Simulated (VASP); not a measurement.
Write the native input for VASP 6.6.1 that does the following.

```
Task                   : md scan
Functional             : PBE
Potentials or basis    : VASP PAW PBE potentials, release 64 (Ga, N)
Cutoff                 : 400 eV
k mesh                 : 8 × 8 × 8
Occupations            : gaussian, width 0.03 eV
Spin                   : no spin polarisation
Mode name              : optical mode at Gamma along x
Step ang               : 0.01
Start ang              : -0.04
Mode mass amu          : 11.6638
Ladder                 : scan
Ladder role            : point
Ladder axis            : step (A)
Ladder value           : 0.01
Further INCAR settings : ALGO = Normal; EDIFF = 1e-07; ISYM = 0; IBRION = 0; POTIM = 1; NSW = 9
```

The structure of GaN lies in POSCAR:

```
GaN
1.0
    0.0000000000      2.1352350000      2.1352350000
    2.1352350000      0.0000000000      2.1352350000
    2.1352350000      2.1352350000      0.0000000000
Ga N
1 1
Direct
    0.0015669255     -0.0015669255     -0.0015669255
    0.4922002750      0.5077997250      0.5077997250

    0.0016728771   0.0000000000   0.0000000000
   -0.0083271229   0.0000000000   0.0000000000
```

Measurements of this composition are mostly on another form, of space group No. 186.

One way to write it, as run:

INCAR

```
GGA = PE
PREC = Accurate
ENCUT = 400
EDIFF = 1E-7
ALGO = Normal
LREAL = False
LASPH = True
ISMEAR = 0
SIGMA = 0.03
ISYM = 0
LWAVE = False
LCHARG = False
IBRION = 0
SMASS = -2
POTIM = 1
NSW = 9
NELMIN = 4
KPAR = 2
```

KPOINTS

```
Automatic mesh
0
Gamma
  8 8 8
  0 0 0
```

Potentials or basis: VASP PAW PBE potentials, release 64 (Ga, N).

Run with:

```bash
$ cat potpaw_PBE.64/Ga/POTCAR potpaw_PBE.64/N/POTCAR > POTCAR
$ mpirun -np 2 vasp_std > vasp.out
```

Run time: 27 s on 2 MPI ranks on Intel(R) Xeon(R) 6975P-C (Granite Rapids), with other jobs on the host, peak memory 0.18 GiB a rank.
